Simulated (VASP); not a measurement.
# A VASP study of CuTe (r2SCAN): structure first, properties next, part 2 of 6

Wanted: the relaxed cell of CuTe and its properties. The start is a cell from a database of measured crystal structures.

VASP 6.6.1; r2SCAN, no spin polarisation; plane waves and PAW (Cu, Te).

Still holding for the runs below: This run has no spin polarisation, although Cu can carry a moment. The k-mesh is coarse for a metal.

So far. Step 2 (Relaxing cell and atoms (r2SCAN)): It ends with a largest force of 0.006 eV/Å and a pressure of 0.00 GPa. The volume lies +7.3 % from that of the database's start.

### 3. Second relaxation

The basis stayed that of the start cell while the cell moved. A rerun from the cell reached resets it; the error of the finite cutoff stays.

The input, INCAR:

```
SYSTEM = CuTe
PREC = Accurate
ENCUT = 400
EDIFF = 1E-06
NELM = 100
ISMEAR = 0
SIGMA = 0.05
LREAL = .FALSE.
ALGO = Normal
METAGGA = R2SCAN
LASPH = .TRUE.
NBANDS = 23
LORBIT = 11
LWAVE = .FALSE.
LCHARG = .FALSE.
KPAR = 4
IBRION = 2
NSW = 60
ISIF = 3
EDIFFG = -0.01
```

The input, POSCAR:

```
CuTe
1.0
    3.3572071889      0.0000000000      0.0000000000
    0.0000000000      3.9890216720      0.0000000000
    0.0000000000      0.0000000000      7.1970487770
Cu Te
2 2
Direct
    0.0000000000      0.5000000000      0.4721012136
    0.5000000000      0.0000000000      0.5278987864
    0.0000000000      0.0000000000      0.2423486150
    0.5000000000      0.5000000000      0.7576513850
```

The input, KPOINTS:

```
Automatic mesh
0
Gamma
6 5 3
0 0 0
```

Potentials, in the order of the species: Cu and Te (PBE family, release 64).

Command:

```
$ mpirun -np 4 vasp_std
```

The log of the run:

```text
[banner, memory and clock lines left out]
running    4 mpi-ranks, on    1 nodes
 distrk:  each k-point on    1 cores,    4 groups
 distr:  one band on    1 cores,    1 groups

 POSCAR found type information on POSCAR CuTe
 POSCAR found :  2 types and       4 ions
 [... a notice as in an earlier step ...]

 LDA part: xc-table for (None), standard interpolation
 POSCAR, INCAR and KPOINTS ok, starting setup
 FFT: planning ... GRIDC
 FFT: planning ... GRID_SOFT
 FFT: planning ... GRID
 WAVECAR not read
 entering main loop
       N       E                     dE             d eps       ncg     rms          rms(c)
DAV:   1     0.159223051282E+03    0.15922E+03   -0.12541E+04  1104   0.140E+03
DAV:   2    -0.633115853773E+02   -0.22253E+03   -0.21284E+03  1104   0.303E+02
DAV:   3    -0.789585039422E+02   -0.15647E+02   -0.15073E+02  1428   0.105E+02
DAV:   4    -0.795368958430E+02   -0.57839E+00   -0.57693E+00  1413   0.184E+01
DAV:   5    -0.795597140159E+02   -0.22818E-01   -0.22817E-01  1685   0.362E+00    0.141E+01
DAV:   6    -0.750014890620E+02    0.45582E+01   -0.34813E+01  1300   0.160E+02    0.112E+01
DAV:   7    -0.727481748913E+02    0.22533E+01   -0.73640E+00  1459   0.821E+01    0.444E+00
DAV:   8    -0.728729583398E+02   -0.12478E+00   -0.16580E+00  1753   0.315E+01    0.293E+00
DAV:   9    -0.727833185591E+02    0.89640E-01   -0.49664E-01  1553   0.204E+01    0.108E+00
DAV:  10    -0.727941667611E+02   -0.10848E-01   -0.50701E-02  1549   0.660E+00    0.733E-01
DAV:  11    -0.727873747659E+02    0.67920E-02   -0.22300E-02  1354   0.476E+00    0.217E-01
DAV:  12    -0.727877564120E+02   -0.38165E-03   -0.32746E-03  1367   0.459E-01    0.114E-01
DAV:  13    -0.727877730995E+02   -0.16688E-04   -0.97000E-05  1647   0.794E-02    0.922E-02
DAV:  14    -0.727877712188E+02    0.18807E-05   -0.72567E-06  1532   0.473E-02    0.342E-02
DAV:  15    -0.727877583134E+02    0.12905E-04   -0.50242E-05  1575   0.212E-01    0.127E-02
DAV:  16    -0.727877576577E+02    0.65573E-06   -0.97142E-06  1232   0.212E-02
   1 F= -.72787758E+02 E0= -.72786728E+02  d E =-.727878E+02
 curvature:   0.00 expect dE= 0.000E+00 dE for cont linesearch  0.000E+00
 trial: gam= 0.00000 g(F)=  0.575E-05 g(S)=  0.175E-03 ort = 0.000E+00 (trialstep = 0.100E+01)
 search vector abs. value=  0.181E-03
 bond charge predicted
       N       E                     dE             d eps       ncg     rms          rms(c)
DAV:   1    -0.727898802479E+02   -0.21219E-02   -0.37568E-02  1293   0.417E+00    0.390E-01
DAV:   2    -0.727891297559E+02    0.75049E-03   -0.20914E-02  1314   0.468E+00    0.227E-01
DAV:   3    -0.727877733060E+02    0.13564E-02   -0.51807E-03  1335   0.247E+00    0.816E-02
DAV:   4    -0.727876947960E+02    0.78510E-04   -0.38348E-04  1643   0.235E-01    0.239E-02
DAV:   5    -0.727876803335E+02    0.14462E-04   -0.23561E-05  1709   0.112E-01    0.113E-02
DAV:   6    -0.727876729447E+02    0.73889E-05   -0.71957E-06  1617   0.248E-02    0.413E-03
DAV:   7    -0.727876727273E+02    0.21734E-06   -0.23717E-07   636   0.114E-02
   2 F= -.72787673E+02 E0= -.72786662E+02  d E =0.849304E-04
[...]
3 F= -.72787742E+02 E0= -.72786723E+02  d E =0.152228E-04
[...]
4 F= -.72787753E+02 E0= -.72786730E+02  d E =0.481369E-05
[...]
5 F= -.72787758E+02 E0= -.72786731E+02  d E =0.137889E-06
 curvature:  -0.32 expect dE=-0.282E-04 dE for cont linesearch -0.196E-06
 trial: gam= 0.54484 g(F)=  0.156E-05 g(S)=  0.864E-04 ort =-0.105E-04 (trialstep = 0.836E+00)
 search vector abs. value=  0.130E-03
 bond charge predicted
       N       E                     dE             d eps       ncg     rms          rms(c)
DAV:   1    -0.727879657840E+02   -0.20890E-03   -0.79382E-03  1305   0.715E-01    0.911E-02
DAV:   2    -0.727878516837E+02    0.11410E-03   -0.43338E-04  1647   0.453E-01    0.587E-02
DAV:   3    -0.727878251517E+02    0.26532E-04   -0.16357E-04  1356   0.398E-01    0.364E-02
DAV:   4    -0.727878010693E+02    0.24082E-04   -0.58587E-05  1740   0.201E-01    0.398E-03
DAV:   5    -0.727878019694E+02   -0.90006E-06   -0.89959E-06  1587   0.309E-02
   6 F= -.72787802E+02 E0= -.72786807E+02  d E =-.444496E-04
 trial-energy change:   -0.000044  1 .order   -0.000036   -0.000069   -0.000003
 step:   0.8559(harm=  0.8719)  dis= 0.00024  next Energy=   -72.787802 (dE=-0.445E-04)
 reached required accuracy - stopping structural energy minimisation
```

The job ended after 99 s (4 MPI ranks of Intel Xeon Platinum 8124M at 3.00GHz (Skylake/Cascade Lake), shared host; peak memory 0.84 GiB; 6.2 min of CPU time).

OUTCAR, selected parts (step 3):

```text
  LATTYP: Found a simple orthorhombic cell.
 ALAT       =     3.3572071889
 B/A-ratio  =     1.1881964525
 C/A-ratio  =     2.1437606832

 Found     24 irreducible k-points:

   ENCUT  =  400.0 eV  29.40 Ry    5.42 a.u.   5.47  6.51 11.74*2*pi/ulx,y,z

   NELECT =      34.0000    total number of electrons

 E-fermi :   5.4486

 k-point     1 :       0.0000    0.0000    0.0000
  band No.  band energies     occupation
    ...
     11       2.7858      2.00000
     12       3.1974      2.00000
     13       3.5543      2.00000
     14       3.6730      2.00000
     15       4.6120      2.00000
     16       6.0529      0.00000
     17       6.2323      0.00000
     18       7.8979      0.00000
     19       8.2075      0.00000
     20       8.8873      0.00000
    ...

 k-point     2 :       0.1667    0.0000    0.0000
  band No.  band energies     occupation
    ...
     12       3.0257      2.00000
     13       3.1963      2.00000
     14       4.3178      2.00000
     15       4.3670      2.00000
     16       4.9433      2.00000
     17       5.7569      0.00000
     18       6.1695      0.00000
     19       8.5939      0.00000
     20       9.1531      0.00000
     21      10.7897      0.00000
    ...

  Total       -0.0243007     -0.0229541     -0.0125221      0.0000000      0.0000000      0.0000000
  in kB       -0.4038461     -0.3814678     -0.2081018      0.0000000      0.0000000      0.0000000
  external PRESSURE =      -0.3311386 kB  Pullay stress =       0.0000000 kB

  energy-cutoff  :      400.00
  volume of cell :       96.41
      direct lattice vectors                 reciprocal lattice vectors
     3.354604775  0.000000000  0.000000000     0.298097710  0.000000000  0.000000000
     0.000000000  3.992568768  0.000000000     0.000000000  0.250465316  0.000000000
     0.000000000  0.000000000  7.198118656     0.000000000  0.000000000  0.138925190

 POSITION                                       TOTAL-FORCE (eV/Angst)
 -----------------------------------------------------------------------------------
      0.00000      1.99628      3.39849         0.000000      0.000000     -0.001446
      1.67730      0.00000      3.79963         0.000000      0.000000      0.001446
      0.00000      0.00000      1.74416         0.000000      0.000000     -0.000071
      1.67730      1.99628      5.45396         0.000000      0.000000      0.000071
 -----------------------------------------------------------------------------------
    total drift:                                0.000000      0.000000      0.000000

  FREE ENERGIE OF THE ION-ELECTRON SYSTEM (eV)
  ---------------------------------------------------
  free  energy   TOTEN  =       -72.7878019694 eV

  energy  without entropy=      -72.7858121304  energy(sigma->0) =      -72.78680705

 total charge
# of ion       s       p       d       tot
------------------------------------------
    1        0.405   0.400   9.229  10.034
    2        0.405   0.400   9.229  10.034
    3        1.394   1.934   0.053   3.381
    4        1.394   1.934   0.053   3.381
--------------------------------------------------
tot          3.599   4.668  18.564  26.830

[... 6 parts as in an earlier step ...]

[... 6 further parts left out ...]
```

CONTCAR:

```
CuTe
   1.00000000000000
     3.3546047754588448    0.0000000000000000    0.0000000000000000
     0.0000000000000000    3.9925687679958326    0.0000000000000000
     0.0000000000000000    0.0000000000000000    7.1981186555303394
  Cu              Te
     2     2
Direct
     0.0000000000000000    0.5000000000000000    0.4721358907554644
     0.5000000000000000    0.0000000000000000    0.5278641092445356
     0.0000000000000000    0.0000000000000000    0.2423072612918306
     0.5000000000000000    0.5000000000000000    0.7576927387081694
```

Little changed from the start: no atom moved by 0.005 Å and no cell edge by 0.1 %.

This step gave:

* free energy (TOTEN): -72.7878 eV
* energy at zero smearing: -72.7868 eV
* Fermi energy: 5.449 eV
* pressure: -0.03311 GPa
* SCF cycles over all ionic steps: 42

It ends with a largest force of 0.001 eV/Å and a pressure of -0.03 GPa. The volume moved by only 0.03 %, so the volume is settled.

### 4. Density, ELF and potential (r2SCAN)

The relaxed cell gets a fresh self-consistent run, on a basis set for its own volume, to fix the density and to check the remaining stress.

Changes to INCAR since step 3:

```diff
@@ -14,7 +14,5 @@
 LWAVE = .FALSE.
-LCHARG = .FALSE.
-KPAR = 4
-IBRION = 2
-NSW = 60
-ISIF = 3
-EDIFFG = -0.01
+LCHARG = .TRUE.
+ISIF = 2
+LELF = .TRUE.
+LVHAR = .TRUE.
```

The input, POSCAR:

```
CuTe
1.0
    3.3546047755      0.0000000000      0.0000000000
    0.0000000000      3.9925687680      0.0000000000
    0.0000000000      0.0000000000      7.1981186555
Cu Te
2 2
Direct
    0.0000000000      0.5000000000      0.4721358908
    0.5000000000      0.0000000000      0.5278641092
    0.0000000000      0.0000000000      0.2423072613
    0.5000000000      0.5000000000      0.7576927387
```

KPOINTS is that of step 3.

Command:

```
$ mpirun -np 4 vasp_std
```

The log of the run:

```text
[banner, memory and clock lines left out]
running    4 mpi-ranks, on    1 nodes
 distrk:  each k-point on    4 cores,    1 groups
 distr:  one band on    1 cores,    4 groups

 POSCAR found type information on POSCAR CuTe
 POSCAR found :  2 types and       4 ions
 [... a notice as in an earlier step ...]

 LDA part: xc-table for (None), standard interpolation
|                                                                             |
|           W    W    AA    RRRRR   N    N  II  N    N   GGGG   !!!           |
|           W    W   A  A   R    R  NN   N  II  NN   N  G    G  !!!           |
|           W    W  A    A  R    R  N N  N  II  N N  N  G       !!!           |
|           W WW W  AAAAAA  RRRRR   N  N N  II  N  N N  G  GGG   !            |
|           WW  WW  A    A  R   R   N   NN  II  N   NN  G    G                |
|           W    W  A    A  R    R  N    N  II  N    N   GGGG   !!!           |
|                                                                             |
|     The number of bands has been changed from the values supplied in        |
|     The orbitals not found in the WAVECAR file will be initialized with     |
|     random numbers, which is usually adequate. For correlated               |
|     calculations, however, you should redo the groundstate calculation.     |
|     I found NBANDS = 23. Now, NBANDS = 24.                                  |
|                                                                             |

 POSCAR, INCAR and KPOINTS ok, starting setup
 FFT: planning ... GRIDC
 FFT: planning ... GRID_SOFT
 FFT: planning ... GRID
 WAVECAR not read
 entering main loop
       N       E                     dE             d eps       ncg     rms          rms(c)
DAV:   1     0.159098261656E+03    0.15910E+03   -0.12493E+04  1152   0.135E+03
DAV:   2    -0.638422211320E+02   -0.22294E+03   -0.21158E+03  1152   0.295E+02
DAV:   3    -0.789886428525E+02   -0.15146E+02   -0.14656E+02  1512   0.101E+02
DAV:   4    -0.795371227244E+02   -0.54848E+00   -0.54788E+00  1448   0.172E+01
DAV:   5    -0.795579298153E+02   -0.20807E-01   -0.20806E-01  1808   0.342E+00    0.141E+01
DAV:   6    -0.750110481892E+02    0.45469E+01   -0.33317E+01  1336   0.153E+02    0.112E+01
DAV:   7    -0.727514727409E+02    0.22596E+01   -0.70959E+00  1440   0.788E+01    0.441E+00
DAV:   8    -0.728813790292E+02   -0.12991E+00   -0.15585E+00  1808   0.306E+01    0.291E+00
DAV:   9    -0.727832659160E+02    0.98113E-01   -0.50981E-01  1560   0.205E+01    0.100E+00
DAV:  10    -0.727935535697E+02   -0.10288E-01   -0.53086E-02  1696   0.648E+00    0.677E-01
DAV:  11    -0.727875130130E+02    0.60406E-02   -0.20673E-02  1488   0.441E+00    0.229E-01
DAV:  12    -0.727878959347E+02   -0.38292E-03   -0.27151E-03  1808   0.600E-01    0.128E-01
DAV:  13    -0.727878979687E+02   -0.20341E-05   -0.51991E-05  1744   0.719E-02    0.798E-02
DAV:  14    -0.727878787335E+02    0.19235E-04   -0.17345E-05  1808   0.967E-02    0.412E-02
DAV:  15    -0.727878481540E+02    0.30580E-04   -0.94213E-05  1520   0.294E-01    0.142E-02
DAV:  16    -0.727878502710E+02   -0.21171E-05   -0.20767E-05  1264   0.264E-02    0.172E-02
DAV:  17    -0.727878503733E+02   -0.10229E-06   -0.31823E-07   632   0.534E-03
   1 F= -.72787850E+02 E0= -.72786855E+02  d E =-.198998E-02
```

Wall time 37 s (4 MPI ranks); peak memory 0.54 GiB; 2.3 min of CPU time.

From OUTCAR (step 4):

```text
  LATTYP: Found a simple orthorhombic cell.
 ALAT       =     3.3546047755
 B/A-ratio  =     1.1901756049
 C/A-ratio  =     2.1457426842

 Found     24 irreducible k-points:

   k-points           NKPTS =     24   k-points in BZ     NKDIM =     24   number of bands    NBANDS=     24

   NELECT =      34.0000    total number of electrons

 E-fermi :   5.4489

 k-point     1 :       0.0000    0.0000    0.0000
  band No.  band energies     occupation
    ...
     11       2.7855      2.00000
     12       3.1970      2.00000
     13       3.5544      2.00000
     14       3.6727      2.00000
     15       4.6123      2.00000
     16       6.0532      0.00000
     17       6.2327      0.00000
     18       7.8984      0.00000
     19       8.2076      0.00000
     20       8.8874      0.00000
    ...

 k-point     2 :       0.1667    0.0000    0.0000
  band No.  band energies     occupation
    ...
     12       3.0255      2.00000
     13       3.1961      2.00000
     14       4.3179      2.00000
     15       4.3672      2.00000
     16       4.9436      2.00000
     17       5.7572      0.00000
     18       6.1698      0.00000
     19       8.5941      0.00000
     20       9.1532      0.00000
     21      10.7899      0.00000
    ...

  Total       -0.0160049     -0.0102775      0.0031458      0.0000000      0.0000000      0.0000000
  in kB       -0.2659812     -0.1707989      0.0522785      0.0000000      0.0000000      0.0000000
  external PRESSURE =      -0.1281672 kB  Pullay stress =       0.0000000 kB

 POSITION                                       TOTAL-FORCE (eV/Angst)
 -----------------------------------------------------------------------------------
      0.00000      1.99628      3.39849         0.000000      0.000000     -0.004798
      1.67730      0.00000      3.79963         0.000000      0.000000      0.004798
      0.00000      0.00000      1.74416         0.000000      0.000000      0.000459
      1.67730      1.99628      5.45396         0.000000      0.000000     -0.000459
 -----------------------------------------------------------------------------------
    total drift:                                0.000000      0.000000      0.000000

  FREE ENERGIE OF THE ION-ELECTRON SYSTEM (eV)
  ---------------------------------------------------
  free  energy   TOTEN  =       -72.7878503733 eV

  energy  without entropy=      -72.7858603907  energy(sigma->0) =      -72.78685538

 total charge
# of ion       s       p       d       tot
------------------------------------------
    1        0.405   0.400   9.229  10.034
    2        0.405   0.400   9.229  10.034
    3        1.394   1.934   0.053   3.381
    4        1.394   1.934   0.053   3.381
--------------------------------------------------
tot          3.599   4.667  18.564  26.830

[... 7 parts as in an earlier step ...]

[... 5 further parts left out ...]
```

Numbers from this step:

| Item | Value |
| --- | --- |
| SCF cycles | 17 |
| bands | 24 |
| free energy (TOTEN) | -72.7879 eV |
| energy at zero smearing | -72.7869 eV |
| pressure | -0.01282 GPa |

Valence electrons inside each PAW sphere by angular momentum. Sphere charges, by row:

```csv
atom,s (e),p (e),d (e),tot (e)
Cu1,0.405,0.4,9.229,10.03
Cu2,0.405,0.4,9.229,10.03
Te3,1.394,1.934,0.053,3.381
Te4,1.394,1.934,0.053,3.381
```

Valence density in the ac plane at fractional y = 0.000, with atoms of Cu and Te within 0.2 Å of it. It is the smooth field of the valence electrons, not physical close to the nuclei.

Ten steps, logarithmic in the rise over the least value, from '_' (0 e/Å³) to '@' (15 e/Å³), each cell a mean:
```
::::::::::::::::::::::::::::::::::
::::::::::::::::::::::::::::::::::
::::::::::::::::::::::::::::::::::
::::::::::::::--------::::::::::::
::::::::::----------------::::::::
::::::::--------------------::::::
::::::------------------------::::
::::----------------------------::
------------====++++====----------
----------==++##%%%%##++==--------
--------==++##@@@@@@@@##++==------
--------==++##@@@@@@@@##++==------
----------==++##%%%%##++==--------
------------==++++++++==----------
========--------------------======
==========----------------========
::----======------------======----
__..----====------------====----..
..::--======------------======--::
----======----------------======--
========--------------------======
====----------------------------==
--------------::::::::------------
----------::::::::::::::::--------
```
Columns run along a (3.4 Å), rows up along c (7.2 Å). Atoms in or near the plane, at fractional coordinates: Cu at (0.50, 0.53), Te at (0.00, 0.24).

Electrostatic potential energy in the ac plane at fractional y = 0.000, with atoms of Cu and Te within 0.2 Å of it. With pseudopotentials it is smooth inside the atoms' cores, unlike the true potential.

Values in eV, 24 rows by 14 columns, each cell a mean:
```
  4   4   4   4   4   4   5   5   5   4   4   4   4   4
  4   4   5   5   5   4   4   4   4   4   5   5   4   4
  5   5   5   4   4   4   4   4   4   4   4   4   5   5
  5   4   4   4   4   4   4   4   4   4   4   4   4   4
  4   4   4   4   4   4   4   4   4   4   4   4   4   4
  4   4   4   4   4   4   4   4   4   4   4   4   4   4
  4   4   4   4   3   2   2   2   2   2   3   4   4   4
  4   4   3   3   2   0  -1  -2  -1   1   2   3   4   4
  4   3   2   1  -4 -14 -21 -23 -20 -12  -3   1   3   3
  3   3   1  -2 -15 -29 -37 -40 -36 -26 -12  -1   2   3
  3   2   1  -7 -25 -39 -48 -50 -47 -36 -21  -6   1   3
  2   2   0  -8 -25 -39 -48 -50 -47 -37 -21  -6   1   2
  1   1   0  -3 -16 -30 -37 -40 -36 -27 -13  -2   0   1
 -2  -2  -2  -2  -5 -14 -21 -23 -21 -12  -4  -2  -2  -2
-20 -16 -10  -5  -3  -2  -2  -3  -2  -2  -3  -6 -11 -17
-58 -51 -35 -16  -5  -2   0   0   0  -2  -7 -19 -38 -53
-88 -84 -70 -42 -13  -3   0   1   0  -4 -18 -47 -73 -86
-88 -88 -81 -55 -20  -4   0   1  -1  -6 -26 -60 -83 -88
-88 -87 -78 -52 -18  -3   0   1   0  -5 -24 -57 -81 -88
-82 -77 -61 -35 -10  -2   1   2   1  -3 -14 -39 -65 -79
-44 -37 -24 -10  -3   1   2   3   2   0  -3 -11 -26 -39
-10  -8  -5  -2   1   2   3   3   3   2   0  -2  -5  -9
  1   1   2   2   3   4   4   4   4   4   3   2   1   1
  3   3   4   4   4   4   4   4   4   4   4   4   3   3
```
Columns run along a (3.4 Å; values clipped at the 3rd and 97th percentile), rows up along c (7.2 Å). Atoms in or near the plane, at fractional coordinates: Cu at (0.50, 0.53), Te at (0.00, 0.24).

ELF in the ac plane at fractional y = 0.000, with atoms of Cu and Te within 0.2 Å of it. It is the smooth field of the valence electrons, not physical close to the nuclei.

Ten even steps from '0' (0.00) to '9' (0.93), each cell a mean:
```
11100000000000011
00000000000000000
00000000000000000
00000000000000000
00000011111100000
00000111111110000
00011122222211100
00011111111111100
00111111111111110
01111210000121111
11112100000012111
22111100000011112
43321110000111233
65542221111222455
77776432222346777
77777653223567777
56778765335678776
45678875445788765
67888875335788887
89999875335789999
99999864224689999
99999752112579999
99987521001257899
76643100000013466
```
Columns run along a (3.4 Å), rows up along c (7.2 Å). Atoms in or near the plane, at fractional coordinates: Cu at (0.50, 0.53), Te at (0.00, 0.24).

In this run the pressure is -0.01 GPa, small enough to go on.

[end of part 2 of 6]

[Lines on the potential files, build, host, timing and source positions are cut from VASP's logs without a mark.]

[Logs are printed without paths, hosts, clocks, repeated set-up lines and the standing remarks that a program may print on its own settings, such as how far it seeks lower states.]

[Hosts, paths, dates, database ids (printed as entryN), source tags and the programs' standing remarks are cut or masked in the printed files.]

[A measured line is paired with the nearest computed mode of its activity, which favours agreement.]

[In band tables of VASP the shares of atoms and orbitals are scaled to a sum of 1 inside the atoms' spheres.]
